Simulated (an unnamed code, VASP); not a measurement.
# Si18N23 (V_N1): VASP beside the unnamed code

One calculation is typed for both programs; each brings its own data sets. How far apart do they land? Of the first pair: The structure shown is the end of the unnamed-code relaxation below.

Program: the unnamed code. Level of theory: plane waves, with VASP 6.6.1 beside it; PBEsol. Results are calculated unless marked as measured.

## Step 1: The starting structure

The cell holds 41 atoms: 18 Si and 23 N. Its edges and angles: a = 7.624 Å, b = 7.624 Å, c = 8.731 Å, α = 90.0°, β = 90.0°, γ = 120.0°. It derives from Si3N4 (Si3N4 (P6_3/m)). Nearest the centre at fractional (0.670, 0.700, 0.417): Si5 at 1.80 Å, Si11 at 1.81 Å, Si9 at 2.58 Å, N26 at 2.76 Å, N33 at 2.76 Å, N29 at 2.81 Å, N21 at 2.82 Å, N28 at 2.83 Å. The cell carries charge +3.

Structure file:

```cif
data_structure
_symmetry_space_group_name_H-M 'P 1'
_symmetry_Int_Tables_number 1
_cell_length_a 7.6245
_cell_length_b 7.6245
_cell_length_c 8.7308
_cell_angle_alpha 90.000
_cell_angle_beta 90.000
_cell_angle_gamma 120.000
_cell_volume 439.54
loop_
_atom_site_label
_atom_site_type_symbol
_atom_site_fract_x
_atom_site_fract_y
_atom_site_fract_z
_atom_site_occupancy
Si1 Si 0.23348 0.83748 0.24807 1
Si2 Si 0.40257 0.23523 0.08289 1
Si3 Si 0.82524 0.59139 0.08465 1
Si4 Si 0.17103 0.41006 0.24606 1
Si5 Si 0.58581 0.76401 0.24391 1
Si6 Si 0.76770 0.17006 0.08159 1
Si7 Si 0.23378 0.83759 0.58383 1
Si8 Si 0.40180 0.23584 0.41599 1
Si9 Si 0.89329 0.53378 0.41637 1
Si10 Si 0.17113 0.41045 0.58612 1
Si11 Si 0.58469 0.76407 0.58966 1
Si12 Si 0.74869 0.15250 0.41656 1
Si13 Si 0.22846 0.82968 0.91560 1
Si14 Si 0.40204 0.23530 0.74845 1
Si15 Si 0.82545 0.59278 0.74782 1
Si16 Si 0.17291 0.40974 0.91583 1
Si17 Si 0.59098 0.76467 0.91648 1
Si18 Si 0.76812 0.17019 0.75149 1
N19 N 0.33044 0.67069 0.24932 1
N20 N 0.66380 0.32874 0.08851 1
N21 N 0.97146 0.66909 0.25061 1
N22 N 0.29621 0.97480 0.08175 1
N23 N 0.66496 0.69198 0.08380 1
N24 N 0.32922 0.30866 0.25161 1
N25 N 0.02830 0.33306 0.08210 1
N26 N 0.70502 0.02261 0.24950 1
N27 N 0.32993 0.67070 0.58241 1
N28 N 0.66048 0.32340 0.41731 1
N29 N 0.97139 0.67024 0.58156 1
N30 N 0.30351 0.97653 0.41580 1
N31 N 0.32891 0.30874 0.57989 1
N32 N 0.01511 0.36048 0.41611 1
N33 N 0.70471 0.02276 0.58370 1
N34 N 0.33189 0.67084 0.91583 1
N35 N 0.66432 0.32968 0.74471 1
N36 N 0.96550 0.66684 0.91611 1
N37 N 0.29695 0.97536 0.74988 1
N38 N 0.66361 0.69112 0.74899 1
N39 N 0.33331 0.30843 0.91587 1
N40 N 0.02822 0.33283 0.75004 1
N41 N 0.70032 0.02637 0.91654 1
```

## Step 2: unnamed code: relaxation, PBEsol

The unnamed code runs on its PAW soft_1 files.

This run makes the geometry at which the two programs are then compared.

File input.yaml:

```yaml
crystal:
  lattice:
    - [7.62445725, 0.0, 0.0]
    - [-3.81222863, 6.60297367, 0.0]
    - [0.0, 0.0, 2.91025578]
  atoms:
    - { symbol: Si, position: [0.23244548, 0.82605591, 0.75] }
    - { symbol: Si, position: [0.40638957, 0.23244548, 0.25] }
    - { symbol: Si, position: [0.82605591, 0.59361043, 0.25] }
    - { symbol: Si, position: [0.17394409, 0.40638957, 0.75] }
    - { symbol: Si, position: [0.59361043, 0.76755452, 0.75] }
    - { symbol: Si, position: [0.76755452, 0.17394409, 0.25] }
    - { symbol: "N", position: [0.33333333, 0.66666667, 0.75] }
    - { symbol: "N", position: [0.66666667, 0.33333333, 0.25] }
    - { symbol: "N", position: [0.97038412, 0.66999117, 0.75] }
    - { symbol: "N", position: [0.30039294, 0.97038412, 0.25] }
    - { symbol: "N", position: [0.66999117, 0.69960706, 0.25] }
    - { symbol: "N", position: [0.33000883, 0.30039294, 0.75] }
    - { symbol: "N", position: [0.02961588, 0.33000883, 0.25] }
    - { symbol: "N", position: [0.69960706, 0.02961588, 0.75] }
  supercell: [1, 1, 3]
  defects: [{ vacancy: 24 }]
total_charge: 3
basis:
  ecutwfc: 420
  xc_grid: 2
hamiltonian:
  xc: pbesol
  pseudopotentials: { kind: paw, paw: { folder: soft_1 }, xc_functional: pbe }
kpoints:
  mp_grid: { grid: [1, 1, 1], shift: [0.25, 0.25, 0.25] }
magnetization:
  spin_polarized: true
  initial_magnetization: 2
  spin_locking: { lock_magnetization: hard }
scf:
  occupations: { method: fixed }
  max_iter: 100
output:
  forces: true
  charged_corrections: { epsilon: [4.29, 4.29, 4.37], static_epsilon: [8.29, 8.29, 8.25] }
relax:
  f_tol: 0.02
  max_steps: 80
  random_displacement: { amplitude: 0.05, seed: 4559 }
checkpoint:
  write: "../qp3_M2.relax.run"
  compress: false
  write_wavefunctions: true
  write_every: 100000
```

Started as:

```
$ dft run input.yaml --threads 4 --pin off --max-ram 7536MiB --backend cpu --events-out ev --progress --plain --runs-dir out
```

Numbers of over 12 decimals in the logs are rounded to 6 here.

The log of the run:

```text
Engine: dft, aarch64-unknown-linux-gnu
Pseudopotentials: kind: paw
Pseudopotential: Si, paw, valence charge 4, recommended cutoff 420 eV (normal), soft_1/Si.paw
Pseudopotential: N, paw, valence charge 5, recommended cutoff 420 eV (normal), soft_1/N.paw
Functional definition: PBEsol
  exchange = pbesol_x
  correlation = pbesol_c
Crystal: 41 atoms, lattice volume = 439.543 Å³
Basis set: ecut = 420 eV, 8663 PW (Γ), exchange–correlation on 108×108×120 points (8 copies of the dense FFT grid, shifted against one another)
Bands: 134, of which v1, the nominal top of the filled ones, is band 92 counted from 1 (91 counted from 0)
Symmetry: 1 space group operations
k-points: 1
Non-local potential: Si, projectors of the file, l = 0: 2, l = 1: 2, l = 2: 1
Non-local potential: N, projectors of the file, l = 0: 2, l = 1: 2, l = 2: 1
PAW form: soft (Blöchl's): semilocal exchange-correlation on the pseudo side does not see the compensation charge
PAW frozen core: Si, regenerated for the run's functional, and the local potential with it (the file was generated under x = pbe(κ = 0.804, μ = 0.219515), c = pbe(β = 0.066725))
PAW frozen core: N, regenerated for the run's functional, and the local potential with it (the file was generated under x = pbe(κ = 0.804, μ = 0.219515), c = pbe(β = 0.066725))
PAW one-centre angular grid: Si, 110 points (default); XC on 64 Gauss nodes
PAW one-centre angular grid: N, 110 points (default); XC on 64 Gauss nodes
Initial density: superposition of atomic densities (chi_scale 0.1, normalization cell, long waves kept (reshape's long-wave potential 0.18 eV rms))
Starting moments: Σ|m| = 2 μB on 41 of 41 sites
Initial wavefunctions: pseudopotential atomic-orbital guess
Functional: x = pbesol(κ = 0.804, μ = 0.123457), c = pbesol(β = 0.046)
SCF iter   1: F=—  HF=-19999.070264 eV  |F-HF|=—  |Δ(HF+E_count)|=         —  Δρ=8.13e-2 (↑8.07e-2 ↓8.13e-2)  dr2=1.28e2  dr2_m=3.32e-1  M=2.000 μB ∫|m|=2.013 μB  β_m=0.30  ethr=3.10e-3  ⟨swp⟩=5.0  Hψ=1002  notcnv=0  defer=78
preconditioner: auto → Resta (q_TF=auto, 2.360 Å⁻¹)  ε∞=3.6  [insulator: Δε(μ)=0.074 eV  Ē_g=15.033 eV  n_scr=96 (ndim 8)  ℏωp=24.0 eV  f_vac=0.009  ε∞_Penn≈3.6]
spin=Collinear: Resta preconditioning applied to the charge; magnetization (m = ρ↑ − ρ↓) channel mixes plain (no charge-response kernel on spin).
SCF iter   2: F=—  HF=-19968.941203 eV  |F-HF|=—  |Δ(HF+E_count)|=    3.01e1  Δρ=4.01e-2 (↑4.01e-2 ↓3.96e-2)  dr2=3.01e1  dr2_m=1.34e-1  M=2.000 μB ∫|m|=2.037 μB  β_m=0.42  ethr=3.10e-3  ⟨swp⟩=3.5  Hψ=481  notcnv=0  defer=80
SCF iter   3: F=—  HF=-19961.742050 eV  |F-HF|=—  |Δ(HF+E_count)|=    7.20e0  Δρ=2.62e-2 (↑1.65e-2 ↓2.62e-2)  dr2=6.91e0  dr2_m=2.90e-1  M=2.000 μB ∫|m|=2.045 μB  β_m=0.41  ethr=3.10e-3  ⟨swp⟩=3.5  Hψ=430  notcnv=0  defer=80
SCF iter   4: F=—  HF=-19960.785712 eV  |F-HF|=—  |Δ(HF+E_count)|=   9.56e-1  Δρ=1.40e-2 (↑1.07e-2 ↓1.40e-2)  dr2=1.58e0  dr2_m=8.48e-2  M=2.000 μB ∫|m|=2.060 μB  β_m=0.59  ethr=3.10e-3  ⟨swp⟩=2.0  Hψ=289  notcnv=0  defer=78
SCF iter   5: F=—  HF=-19960.920759 eV  |F-HF|=—  |Δ(HF+E_count)|=   1.35e-1  Δρ=1.49e-2 (↑5.93e-3 ↓1.49e-2)  dr2=2.41e0  dr2_m=1.28e-1  M=2.000 μB ∫|m|=2.103 μB  β_m=0.48  ethr=8.58e-4  ⟨swp⟩=2.5  Hψ=367  notcnv=0  defer=80
SCF iter   6: F=—  HF=-19960.644472 eV  |F-HF|=—  |Δ(HF+E_count)|=   2.76e-1  Δρ=6.70e-3 (↑2.02e-3 ↓6.70e-3)  dr2=4.35e-1  dr2_m=2.96e-2  M=2.000 μB ∫|m|=2.090 μB  β_m=0.49  ethr=8.58e-4  ⟨swp⟩=3.0  Hψ=340  notcnv=0  defer=80
SCF iter   7: F=—  HF=-19960.619320 eV  |F-HF|=—  |Δ(HF+E_count)|=   2.52e-2  Δρ=3.95e-3 (↑1.08e-3 ↓3.95e-3)  dr2=1.27e-1  dr2_m=1.55e-2  M=2.000 μB ∫|m|=2.102 μB  β_m=0.48  ethr=2.36e-4  ⟨swp⟩=1.5  Hψ=286  notcnv=0  defer=80
SCF iter   8: F=—  HF=-19960.620054 eV  |F-HF|=—  |Δ(HF+E_count)|=   7.34e-4  Δρ=1.92e-3 (↑7.11e-4 ↓1.92e-3)  dr2=3.01e-2  dr2_m=3.33e-3  M=2.000 μB ∫|m|=2.104 μB  β_m=0.50  ethr=6.90e-5  ⟨swp⟩=2.0  Hψ=200  notcnv=0  defer=79
SCF iter   9: F=—  HF=-19960.623270 eV  |F-HF|=—  |Δ(HF+E_count)|=   3.22e-3  Δρ=1.88e-3 (↑4.40e-4 ↓1.88e-3)  dr2=2.76e-2  dr2_m=3.39e-3  M=2.000 μB ∫|m|=2.109 μB  β_m=0.46  ethr=1.63e-5  ⟨swp⟩=3.0  Hψ=348  notcnv=0  defer=80
SCF iter  10: F=—  HF=-19960.624507 eV  |F-HF|=—  |Δ(HF+E_count)|=   1.24e-3  Δρ=9.35e-4 (↑2.75e-4 ↓9.35e-4)  dr2=7.84e-3  dr2_m=7.01e-4  M=2.000 μB ∫|m|=2.108 μB  β_m=0.48  ethr=1.50e-5  ⟨swp⟩=2.5  Hψ=252  notcnv=0  defer=79
SCF iter  11: F=—  HF=-19960.625796 eV  |F-HF|=—  |Δ(HF+E_count)|=   1.29e-3  Δρ=7.91e-4 (↑1.36e-4 ↓7.91e-4)  dr2=5.78e-3  dr2_m=5.59e-4  M=2.000 μB ∫|m|=2.112 μB  β_m=0.42  ethr=4.26e-6  ⟨swp⟩=2.5  Hψ=284  notcnv=0  defer=78
SCF iter  12: F=—  HF=-19960.625827 eV  |F-HF|=—  |Δ(HF+E_count)|=   3.18e-5  Δρ=2.58e-4 (↑7.47e-5 ↓2.58e-4)  dr2=6.28e-4  dr2_m=5.97e-5  M=2.000 μB ∫|m|=2.112 μB  β_m=0.57  ethr=3.14e-6  ⟨swp⟩=1.0  Hψ=192  notcnv=0  defer=78
[...]
atom   3  Si    -0.00018493     0.00033201    -0.00070082
  atom   4  Si    -0.00015609     0.00020159    -0.00050799
  atom   5  Si    -0.00095902    -0.00081966    -0.00022277
  atom   6  Si    -0.00030905     0.00003361    -0.00055530
  atom   7  N      0.00005817    -0.00022051     0.00011966
  atom   8  N      0.00050627    -0.00067598    -0.00029768
  atom   9  N      0.00026741    -0.00072726     0.00051938
  atom  10  N     -0.00071543    -0.00014972     0.00050671
  atom  11  N     -0.00099604     0.00105577    -0.00083693
  atom  12  N     -0.00147149     0.00108598    -0.00152785
  atom  13  N      0.00143127     0.00001478     0.00066657
  atom  14  N     -0.00025276    -0.00036617    -0.00233910
  atom  15  Si    -0.00032669     0.00122797    -0.00082970
  atom  16  Si     0.00021871    -0.00044262    -0.00066686
  atom  17  Si     0.00056540    -0.00102563     0.00080383
  atom  18  Si     0.00137692    -0.00141931    -0.00053171
  atom  19  Si     0.00155508     0.00160985     0.00064074
  atom  20  Si     0.00120897     0.00074470    -0.00025323
  atom  21  N     -0.00049982    -0.00139327    -0.00051695
  atom  22  N      0.00313419     0.00336044    -0.00026258
  atom  23  N      0.00020944    -0.00068192    -0.00125085
  atom  24  N     -0.00037570    -0.00217805     0.00000577
  atom  25  N     -0.00318608     0.00194343     0.00133158
  atom  26  N     -0.00090626     0.00062859     0.00020021
[...]
atom  34  N      0.00077354    -0.00039594     0.00014353
  atom  35  N      0.00076212    -0.00014176     0.00016985
  atom  36  N     -0.00015131    -0.00104457    -0.00027616
  atom  37  N     -0.00068542     0.00055719    -0.00019531
  atom  38  N     -0.00079124     0.00122216    -0.00072860
  atom  39  N      0.00013117     0.00041845     0.00013436
  atom  40  N      0.00082182    -0.00028638    -0.00096614
  atom  41  N     -0.00053290    -0.00034894    -0.00044067
  max |Σ_I F_I| component: 1.34e-6 eV/Å
--- Charged-cell corrections in eV (Makov–Payne, q = +3.000 e, ε = [8.290, 8.290, 8.250]) ---
  F (periodic)     = -19963.003545  (uncorrected; the corrections below are reported, never added to it)
  E_corr1          = +2.900593  (monopole, q²α_M/2ε̄L, of the cell on which ε is isotropic)
  F Makov-Payne    = -19960.102953  (F + E_corr1; no measured alignment; for a localised charge, not one spread in a band: unchecked)
  no potential alignment in this run, which stands beside a crystal: run the host's input off dft write-host-input, and read the two finished runs by dft place-levels (neither reads a slab, a wire or a sheet, whose cell leaves a vacuum)
--- Band table (eV) ---
  k-point 0 ↑: bands = [... 88 lower, 6.8246, 6.9601, 7.0878, 7.1865, 7.5487, 10.4962, 12.2030, 12.3222, ... 38 higher]
  k-point 0 ↓: bands = [... 88 lower, 6.9516, 7.2256, 7.2795, 7.4243, 8.3167, 11.1580, 12.2650, 12.4925, ... 38 higher]
--- Relaxed structure (15 steps of the walk, 13 accepted, 0 SCFs on fresh bases) ---
  F+E_penalty+E_count = -19963.00354520 eV   max|allowed force component| = 3.360e-3 eV/Å
  atoms:
    - { symbol: Si, position: [0.233482, 0.837477, 0.248073] }
    - { symbol: Si, position: [0.402569, 0.235226, 0.082889] }
    - { symbol: Si, position: [0.825238, 0.591394, 0.084653] }
    - { symbol: Si, position: [0.171030, 0.410056, 0.246064] }
    - { symbol: Si, position: [0.585807, 0.764013, 0.243907] }
    - { symbol: Si, position: [0.767696, 0.170057, 0.081592] }
    - { symbol: N, position: [0.330444, 0.670692, 0.249315] }
    - { symbol: N, position: [0.663803, 0.328742, 0.088510] }
    - { symbol: N, position: [0.971462, 0.669085, 0.250609] }
    - { symbol: N, position: [0.296214, 0.974796, 0.081751] }
    - { symbol: N, position: [0.664965, 0.691983, 0.083804] }
    - { symbol: N, position: [0.329216, 0.308655, 0.251608] }
    - { symbol: N, position: [0.028303, 0.333061, 0.082097] }
    - { symbol: N, position: [0.705021, 0.022613, 0.249498] }
    - { symbol: Si, position: [0.233781, 0.837587, 0.583833] }
    - { symbol: Si, position: [0.401797, 0.235837, 0.415991] }
    - { symbol: Si, position: [0.893287, 0.533784, 0.416372] }
    - { symbol: Si, position: [0.171125, 0.410452, 0.586120] }
    - { symbol: Si, position: [0.584688, 0.764073, 0.589657] }
    - { symbol: Si, position: [0.748690, 0.152495, 0.416559] }
    - { symbol: N, position: [0.329927, 0.670695, 0.582408] }
    - { symbol: N, position: [0.660481, 0.323396, 0.417314] }
    - { symbol: N, position: [0.971390, 0.670238, 0.581562] }
    - { symbol: N, position: [0.303514, 0.976528, 0.415801] }
    - { symbol: N, position: [0.328914, 0.308740, 0.579891] }
    - { symbol: N, position: [0.015109, 0.360479, 0.416108] }
    - { symbol: N, position: [0.704706, 0.022762, 0.583700] }
    - { symbol: Si, position: [0.228462, 0.829678, 0.915604] }
    - { symbol: Si, position: [0.402037, 0.235302, 0.748451] }
    - { symbol: Si, position: [0.825445, 0.592778, 0.747816] }
    - { symbol: Si, position: [0.172911, 0.409739, 0.915826] }
    - { symbol: Si, position: [0.590979, 0.764674, 0.916478] }
    - { symbol: Si, position: [0.768122, 0.170188, 0.751493] }
    - { symbol: N, position: [0.331889, 0.670843, 0.915828] }
    - { symbol: N, position: [0.664318, 0.329685, 0.744706] }
    - { symbol: N, position: [0.965499, 0.666837, 0.916109] }
    - { symbol: N, position: [0.296951, 0.975364, 0.749883] }
    - { symbol: N, position: [0.663614, 0.691123, 0.748989] }
    - { symbol: N, position: [0.333312, 0.308432, 0.915875] }
    - { symbol: N, position: [0.028222, 0.332832, 0.750043] }
    - { symbol: N, position: [0.700321, 0.026371, 0.916537] }
```

Elapsed: 85 s, on 4 threads of Arm Neoverse V1, shared host; peak memory 0.93 GiB.

The column dr2 measures how far the density is from self-consistency, as an energy; F and HF (Harris–Foulkes) agree once it is small.

(Continued in part 2 of 3.)

[Lines on the potential files, build, host, timing and source positions are cut from VASP's logs without a mark.]

[Logs are printed without paths, hosts, clocks, repeated set-up lines and the standing remarks that a program may print on its own settings, such as how far it seeks lower states.]

[Hosts, paths, dates, database ids (printed as entryN), source tags and the programs' standing remarks are cut or masked in the printed files.]

[VASP runs that did not converge can be left out without a line of their own.]
